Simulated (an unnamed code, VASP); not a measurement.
## Li2S: VASP beside the unnamed code

Wanted: the spread between two codes on one cell, functional and k mesh. The cell is taken from a series of VASP runs on this material, whose earlier steps may have relaxed, scaled or displaced it; both programs get it as it stands.

Main program and level: unnamed code; plane waves, with VASP 6.6.1 beside it; relaxation of cell and atoms at LDA.

## (1) Set-up

It takes space group Fm-3m (No. 225, cubic). Conventional cell: a = 5.561 Å, b = 5.561 Å, c = 5.561 Å, α = 90.00°, β = 90.00°, γ = 90.00°. S has 8 Li at 2.41 Å nearest. Li has 4 S at 2.41 Å nearest. Farther neighbours and most contacts between anions are not listed.

Coordinates:

```cif
data_structure
_symmetry_space_group_name_H-M 'Fm-3m'
_symmetry_Int_Tables_number 225
_cell_length_a 5.5611
_cell_length_b 5.5611
_cell_length_c 5.5611
_cell_angle_alpha 90.000
_cell_angle_beta 90.000
_cell_angle_gamma 90.000
_cell_volume 171.98
loop_
_atom_site_label
_atom_site_type_symbol
_atom_site_symmetry_multiplicity
_atom_site_Wyckoff_symbol
_atom_site_fract_x
_atom_site_fract_y
_atom_site_fract_z
_atom_site_occupancy
S1 S 4 a 0.00000 0.00000 0.00000 1
Li1 Li 8 c 0.25000 0.25000 0.75000 1
```

## (2) the unnamed code: relaxation of cell and atoms, LDA

The unnamed code runs on its default PAW (the set named soft_2) files.

The relaxed volume is the usual yardstick between codes: its relative difference is about their pressure difference at one cell divided by the bulk modulus.

File input.yaml:

```yaml
crystal:
  lattice:
    - [0.0, 2.7805431367, 2.7805431367]
    - [2.7805431367, 0.0, 2.7805431367]
    - [2.7805431367, 2.7805431367, 0.0]
  atoms:
    - { symbol: S, position: [0.0, 0.0, 0.0] }
    - { symbol: Li, position: [0.75, 0.75, 0.75] }
    - { symbol: Li, position: [0.25, 0.25, 0.25] }
hamiltonian:
  xc: lda
  pseudopotentials: { kind: paw }
kpoints:
  mp_grid: { grid: [6, 6, 6] }
scf:
  occupations: { method: gaussian, width: 0.03 }
relax:
  f_tol: 0.01
  max_steps: 60
  cell: { stress_tol: 0.05 }
output:
  forces: true
  stress: true
```

Command:

```bash
dft run input.yaml --threads 4 --pin off --max-ram 9216MiB --backend cpu --events-out ev --progress --plain --runs-dir out
```

Numbers of over 12 decimals in the logs are rounded to 6 here.

Output:

```text
Engine: dft, aarch64-unknown-linux-gnu
Pseudopotentials: kind: paw
Pseudopotential: S, paw, valence charge 6, recommended cutoff 420 eV (normal), S.paw
Pseudopotential: Li, paw, valence charge 3, recommended cutoff 420 eV (normal), Li.paw
Functional definition: SPW92
  exchange = slater_x
  correlation = pw_c
Crystal: 3 atoms, lattice volume = 42.995 Å³
Basis set: ecut = 420 eV, 869 PW (Γ)
Bands: 10, of which v1, the nominal top of the filled ones, is band 6 counted from 1 (5 counted from 0)
Symmetry: 48 space group operations
Space group: Fm-3m (ITA 225), of the structure as read, at distance tolerance 3.5e-5 Å
k-points: 16 of 216
Non-local potential: S, projectors of the file, l = 0: 2, l = 1: 2, l = 2: 2
Non-local potential: Li, projectors of the file, l = 0: 3, l = 1: 2, l = 2: 1
PAW form: soft (Blöchl's): semilocal exchange-correlation on the pseudo side does not see the compensation charge
PAW frozen core: S, regenerated for the run's functional, and the local potential with it (the file was generated under x = pbe(κ = 0.804, μ = 0.219515), c = pbe(β = 0.066725))
PAW one-centre angular grid: S, 110 points (default); XC on 64 Gauss nodes
PAW one-centre angular grid: Li, 110 points (default); XC on 64 Gauss nodes
Initial density: superposition of atomic densities (neutral atoms: chi_scale 0, normalization atom), corrected by the library's trained network
Initial wavefunctions: pseudopotential atomic-orbital guess
Functional: x = slater, c = lda
SCF iter   1: F=—  HF=-1277.066533 eV  |F-HF|=—  |Δ(HF+E_count)|=         —  Δρ=6.22e-3  dr2=9.82e-3  ethr=1.77e-3  ⟨swp⟩=4.0  Hψ=1011  notcnv=0
preconditioner: auto → none  [insulator: Δε(μ)=3.055 eV  Ē_g=11.060 eV  σ=0.030 eV  W_gap=1.00  n_scr=8 (ndim 8)  ℏωp=16.0 eV  f_vac=0.000  D(μ)=0.00/eV (n_scr^D=0)  ε∞_Penn≈3.1]
SCF iter   2: F=—  HF=-1277.056397 eV  |F-HF|=—  |Δ(HF+E_count)|=   1.01e-2  Δρ=2.71e-3  dr2=1.23e-3  ethr=8.18e-5  ⟨swp⟩=2.0  Hψ=448  notcnv=0
SCF iter   3: F=—  HF=-1277.054706 eV  |F-HF|=—  |Δ(HF+E_count)|=   1.69e-3  Δρ=6.39e-4  dr2=3.18e-4  ethr=1.03e-5  ⟨swp⟩=2.0  Hψ=306  notcnv=0
SCF iter   4: F=—  HF=-1277.054599 eV  |F-HF|=—  |Δ(HF+E_count)|=   1.08e-4  Δρ=1.09e-4  dr2=3.25e-6  ethr=2.65e-6  ⟨swp⟩=2.0  Hψ=207  notcnv=0
SCF iter   5: F=—  HF=-1277.054598 eV  |F-HF|=—  |Δ(HF+E_count)|=   6.91e-7  Δρ=1.22e-5  dr2=4.90e-8  ethr=2.71e-8  ⟨swp⟩=2.5  Hψ=243  notcnv=0
SCF iter   6: F=-1277.054598 eV  HF=-1277.054598 eV  |F-HF|=2.27e-11  |Δ(HF+E_count)|=   1.36e-8  Δρ=9.82e-7  dr2=1.11e-10  ethr=4.09e-10  ⟨swp⟩=2.1  Hψ=536  notcnv=0
SCF 1 converged in 6 iterations: F = -1277.054598 eV  dr2 = 1.11e-10
  greatest PAW one-centre occupation: 1.000 electrons in one spin orbital (limit 2), on the Li atom at site 2 (counted from 0), in its partial waves of l = 0
relax step   1: F+E_penalty+E_count = -1277.05459780 eV  Δ(F+E_penalty+E_count) = +0.000e0 eV  max|allowed force component| = 1.388e-17 eV/Å  Δτ_max = 0.0000 Å  P = +0.151 GPa  Ω = 42.995 Å³  (6 SCF iters, dr2 threshold 1.00e-7 eV, accepted)
[...]
relax step   2: F+E_penalty+E_count = -1277.05464730 eV  Δ(F+E_penalty+E_count) = -4.950e-5 eV  max|allowed force component| = 6.476e-17 eV/Å  Δτ_max = 0.0000 Å  P = +0.067 GPa  Ω = 43.073 Å³  energy of the carried Pulay correction = -3.427e-6 eV  (3 SCF iters, dr2 threshold 5.70e-8 eV, accepted)
[...]
relax step   3: F+E_penalty+E_count = -1277.05465757 eV  Δ(F+E_penalty+E_count) = -1.027e-5 eV  max|allowed force component| = 1.234e-17 eV/Å  Δτ_max = 0.0000 Å  P = +0.000 GPa  Ω = 43.135 Å³  energy of the carried Pulay correction = -6.162e-6 eV  (4 SCF iters, dr2 threshold 1.12e-8 eV, accepted)
[...]
relax step   4: F+E_penalty+E_count = -1277.05466225 eV  Δ(F+E_penalty+E_count) = -4.678e-6 eV  max|allowed force component| = 1.234e-17 eV/Å  Δτ_max = 0.0000 Å  P = +0.000 GPa  Ω = 43.135 Å³  stress off target by 1.73e-4 GPa  SCF on the basis re-selected at this cell (its energy is not comparable with the rows above)  (3 SCF iters)
basis re-selected at this cell: Δ(F+E_penalty+E_count) = -4.678e-6 eV, ΔP = +0.000 GPa vs the last step (what re-selecting the basis moved, of the pressure what is left beyond the Pulay correction that the steps carried, after the strain that the cell walked since its last selection, with what the two solves' SCF thresholds leave and, on support functions, any second-order correction that the steps lacked; it is no m [...]
SCF converged after 3 iterations
Free energy (F): -1277.054662 eV
Harris-Foulkes:  -1277.054662 eV  (|F-HF|=4.09e-12)
Internal energy: -1277.054662 eV  (E = F + TS)
E sigma→0 (E₀):  -1277.054662 eV
Fermi energy:    4.209281 eV
--- Per-component energies (eV) ---
  E_band       = -170.825661
  E_kinetic    = 154.206719
  E_local      = -356.406255  (includes V_loc(G=0)·N_el)
  E_nonlocal   = -36.569873
  E_hartree    = 107.243253
  E_xc         = -119.434904
  E_vxc        = -117.957507  (∫ρ·V_xc dr)
  E_paw        = -606.013446  (= ΣΔE_a)
  E_vpaw       = -28.585258  (= ΣTr[D̂ρ^β])
  E_aug_tail   = 0.000032  (compensation charges beyond the density's cutoff)
  E_ewald      = -420.233386
  E_core_change = 0.153198  (= ΣΔE_core)
  E_smearing   = -0.000000  (= −TS)
  E_closure    = -0.000000  (closes the sum)
  Σ components = -1277.054662   (vs F -1277.054662, Δ=0.00e0)
--- Forces (eV/Å), atoms counted from 1 ---
  atom   1  S      0.00000000     0.00000000     0.00000000
  atom   2  Li    -0.00000000    -0.00000000    -0.00000000
  atom   3  Li     0.00000000     0.00000000    -0.00000000
  max |Σ_I F_I| component: 1.85e-17 eV/Å
--- Stress (GPa, compression-positive) ---
        0.000173      -0.000000      -0.000000
       -0.000000       0.000173      -0.000000
       -0.000000      -0.000000       0.000173
  P = ⅓ Tr σ = 0.0002 GPa (0.002 kbar)
--- Relaxed structure (3 steps of the walk, 3 accepted, 1 SCFs on fresh bases) ---
  F+E_penalty+E_count = -1277.05466225 eV   max|allowed force component| = 1.234e-17 eV/Å   (the final SCF, on the basis selected at the relaxed cell)
  cell:  # Å, volume = 43.1352 Å³
    - [0, 2.783560, 2.783560]
    - [2.783560, 0, 2.783560]
    - [2.783560, 2.783560, 0]
  atoms:
    - { symbol: S, position: [0, 0, 0] }
    - { symbol: Li, position: [0.750000, 0.750000, 0.750000] }
    - { symbol: Li, position: [0.25, 0.25, 0.25] }
```

Run time: 0.83 s. Hardware: 4 threads of Arm Neoverse V1, shared host; peak memory 0.28 GiB.

## (3) VASP: relaxation of cell and atoms, LDA

The same cell, functional (in two slightly different forms), mesh and smearing now go to VASP, with its own data sets and cutoff.

Lines of VASP's logs that name or quote its potential files are left out.

File INCAR:

```
SYSTEM = Li2S
PREC = Accurate
ENCUT = 650
EDIFF = 1E-06
NELM = 100
ISMEAR = 0
SIGMA = 0.03
LREAL = .FALSE.
ALGO = Normal
GGA = CA
NBANDS = 12
LORBIT = 11
LWAVE = .FALSE.
LCHARG = .FALSE.
KPAR = 4
IBRION = 2
NSW = 50
ISIF = 3
EDIFFG = -0.006
```

File POSCAR:

```
Li2S
1.0
    0.0000000000      2.7805431367      2.7805431367
    2.7805431367      0.0000000000      2.7805431367
    2.7805431367      2.7805431367      0.0000000000
S Li
1 2
Direct
    0.0000000000      0.0000000000      0.0000000000
    0.7500000000      0.7500000000      0.7500000000
    0.2500000000      0.2500000000      0.2500000000
```

File KPOINTS:

```
Automatic mesh
0
Gamma
6 6 6
0 0 0
```

The projector-augmented-wave data sets are S and Li_sv (LDA family, release 64).

Command:

```bash
mpirun -np 4 vasp_std
```

Output:

```text
[banner, memory and clock lines left out]
running    4 mpi-ranks, on    1 nodes
 distrk:  each k-point on    1 cores,    4 groups
 distr:  one band on    1 cores,    1 groups

 POSCAR found type information on POSCAR S Li
 POSCAR found :  2 types and       3 ions
 LDA part: xc-table for (Slater(with rela. corr.)+CA(PZ))
 , standard interpolation
 POSCAR, INCAR and KPOINTS ok, starting setup
 FFT: planning ... GRIDC
 FFT: planning ... GRID_SOFT
 FFT: planning ... GRID
 WAVECAR not read
 entering main loop
       N       E                     dE             d eps       ncg     rms          rms(c)
DAV:   1     0.481959910418E+02    0.48196E+02   -0.62671E+03   384   0.113E+03
DAV:   2    -0.581116325235E+01   -0.54007E+02   -0.50840E+02   500   0.220E+02
DAV:   3    -0.131790660799E+02   -0.73679E+01   -0.73263E+01   712   0.540E+01
DAV:   4    -0.133462676136E+02   -0.16720E+00   -0.16711E+00   528   0.114E+01
DAV:   5    -0.133498931000E+02   -0.36255E-02   -0.36253E-02   580   0.126E+00    0.405E+00
DAV:   6    -0.130492143402E+02    0.30068E+00   -0.49472E-01   440   0.294E+00    0.298E+00
DAV:   7    -0.130150183361E+02    0.34196E-01   -0.12543E-01   556   0.160E+00    0.169E+00
DAV:   8    -0.130138539714E+02    0.11644E-02   -0.20915E-02   516   0.862E-01    0.633E-01
DAV:   9    -0.130134600194E+02    0.39395E-03   -0.86775E-04   520   0.169E-01    0.357E-01
DAV:  10    -0.130134429714E+02    0.17048E-04   -0.32983E-04   416   0.105E-01    0.106E-01
DAV:  11    -0.130134428413E+02    0.13007E-06   -0.23544E-05   528   0.394E-02    0.543E-02
DAV:  12    -0.130134426848E+02    0.15652E-06   -0.22515E-06   460   0.116E-02
   1 F= -.13013443E+02 E0= -.13013443E+02  d E =-.130134E+02
 curvature:   0.00 expect dE= 0.000E+00 dE for cont linesearch  0.000E+00
 trial: gam= 0.00000 g(F)=  0.213E-47 g(S)=  0.173E-06 ort = 0.000E+00 (trialstep = 0.100E+01)
 search vector abs. value=  0.173E-06
 reached required accuracy - stopping structural energy minimisation
```

OUTCAR, selected parts (step 3):

```text
ion  position               nearest neighbor table
   1  0.000  0.000  0.000-   2 2.41   2 2.41   2 2.41   3 2.41   3 2.41   3 2.41   3 2.41   2 2.41

  LATTYP: Found a face centered cubic cell.
 ALAT       =     5.5610862734

 Subroutine GETGRP returns: Found 48 space group operations
 (whereof 48 operations were pure point group operations)

The static configuration has the point symmetry O_h .

 Found     16 irreducible k-points:

   k-points           NKPTS =     16   k-points in BZ     NKDIM =     16   number of bands    NBANDS=     12

   dimension x,y,z NGX =    36 NGY =   36 NGZ =   36
   dimension x,y,z NGXF=    72 NGYF=   72 NGZF=   72

   ENCUT  =  650.0 eV  47.77 Ry    6.91 a.u.   8.17  8.17  8.17*2*pi/ulx,y,z

   NELECT =      12.0000    total number of electrons

 k-points in reciprocal lattice and weights: Automatic mesh
   0.00000000  0.00000000  0.00000000       0.005
   0.16666667  0.00000000  0.00000000       0.037
   0.33333333  0.00000000  0.00000000       0.037
   0.50000000  0.00000000  0.00000000       0.019
   0.16666667  0.16666667  0.00000000       0.028
   0.33333333  0.16666667  0.00000000       0.111
   0.50000000  0.16666667  0.00000000       0.111
  -0.33333333  0.16666667  0.00000000       0.111
  -0.16666667  0.16666667  0.00000000       0.056
[...]
-0.33333333  0.33333333  0.16666667       0.111
  -0.33333333  0.50000000  0.16666667       0.056

 average (electrostatic) potential at core
       1 -87.9268       2 -64.0172       3 -64.0172

 E-fermi :   2.1340

 k-point     1 :       0.0000    0.0000    0.0000
  band No.  band energies     occupation
    ...
      2     -41.1647      2.00000
      3      -9.3136      2.00000
      4       1.8595      2.00000
      5       1.8595      2.00000
      6       1.8595      2.00000
      7       6.3099      0.00000
      8       7.8946      0.00000
      9       7.8946      0.00000
     10       7.8946      0.00000
     11      13.1734      0.00000
    ...

 k-point     2 :       0.1667    0.0000    0.0000
  band No.  band energies     occupation
    ...
      2     -41.1684      2.00000
      3      -9.2038      2.00000
      4       0.7998      2.00000
      5       1.6885      2.00000
      6       1.6885      2.00000
      7       6.9530      0.00000
      8       8.3003      0.00000
      9       8.3003      0.00000
     10       8.6440      0.00000
     11      11.8307      0.00000
    ...

 k-point     3 :       0.3333    0.0000    0.0000
  band No.  band energies     occupation
    ...
      2     -41.1795      2.00000
      3      -8.9586      2.00000
      4      -0.6993      2.00000
      5       1.4017      2.00000
      6       1.4017      2.00000
      7       7.7469      0.00000
      8       8.4552      0.00000
      9       8.4552      0.00000
     10       9.9315      0.00000
     11      12.3562      0.00000
    ...

  Total        0.0018949      0.0018949      0.0018949      0.0000000      0.0000000     -0.0000000
  in kB        0.0706132      0.0706132      0.0706132      0.0000000      0.0000000     -0.0000000
  external PRESSURE =       0.0706132 kB  Pullay stress =       0.0000000 kB

  energy-cutoff  :      650.00
  volume of cell :       43.00
      direct lattice vectors                 reciprocal lattice vectors
     0.000000000  2.780543137  2.780543137    -0.179820983  0.179820983  0.179820983
     2.780543137  0.000000000  2.780543137     0.179820983 -0.179820983  0.179820983
     2.780543137  2.780543137  0.000000000     0.179820983  0.179820983 -0.179820983

 POSITION                                       TOTAL-FORCE (eV/Angst)
 -----------------------------------------------------------------------------------
      0.00000      0.00000      0.00000         0.000000     -0.000000      0.000000
      4.17081      4.17081      4.17081         0.000000      0.000000      0.000000
      1.39027      1.39027      1.39027        -0.000000     -0.000000     -0.000000
 -----------------------------------------------------------------------------------
    total drift:                                0.000000      0.000000      0.000000

  FREE ENERGIE OF THE ION-ELECTRON SYSTEM (eV)
  ---------------------------------------------------
  free  energy   TOTEN  =       -13.0134426848 eV

  energy  without entropy=      -13.0134426848  energy(sigma->0) =      -13.01344268

 reached required accuracy - stopping structural energy minimisation

 total charge
# of ion       s       p       d       tot
------------------------------------------
    1        1.301   2.502   0.000   3.803
    2        2.025   0.084   0.000   2.109
    3        2.025   0.084   0.000   2.109
--------------------------------------------------
tot          5.351   2.671   0.000   8.022

[... 3 further parts left out ...]
```

CONTCAR:

```
Li2S
   1.00000000000000
     0.0000000000000000    2.7805431367000000    2.7805431367000000
     2.7805431367000000    0.0000000000000000    2.7805431367000000
     2.7805431367000000    2.7805431367000000    0.0000000000000000
  S               Li
     1     2
Direct
     0.0000000000000000    0.0000000000000000    0.0000000000000000
     0.7500000000000000    0.7500000000000000    0.7500000000000000
     0.2500000000000000    0.2500000000000000    0.2500000000000000
```

## (4) Comparison

Known differences besides the potentials themselves: the two LDA forms differ slightly; both relaxations stop at a tolerance, which leaves soft axes loose, and VASP keeps its plane-wave basis; the cutoff is 420 eV in the unnamed code and 650 eV in VASP; VASP's log shows a relativistic correction to its local exchange, the unnamed code's none; the unnamed code adds a Pulay correction to the stress that steers its cell, VASP none. Total energies have different zeros and are not compared.

Both answers:

| quantity | unnamed code | VASP | difference |
| --- | --- | --- | --- |
| volume (Å³) | 43.14 | 43.00 | +0.33 % |
| edge a after relaxation, in the typed setting (Å) | 3.937 | 3.932 | +0.11 % |

The walks stopped with 0.00 GPa left in the unnamed code and 0.01 GPa in VASP; each walk ends within a tolerance, so the volume difference is uncertain by about these residues over the bulk modulus, most in soft cells.

## (5) Summary of results

```
difference in volume (relaxation of cell and atoms, LDA) : 0.33 %
```

In words: The difference in volume is 0.33 % (relaxation of cell and atoms, LDA), within the 1.2 % picked in this series as the mark of a large difference, as far as the stopping tolerances let one tell. Such differences can come from data sets, numerical settings and the points named under the comparisons, not from the functional's error against experiment.

[Lines on the potential files, build, host, timing and source positions are cut from VASP's logs without a mark.]

[Logs are printed without paths, hosts, clocks, repeated set-up lines and the standing remarks that a program may print on its own settings, such as how far it seeks lower states.]

[Hosts, paths, dates, database ids (printed as entryN), source tags and the programs' standing remarks are cut or masked in the printed files.]
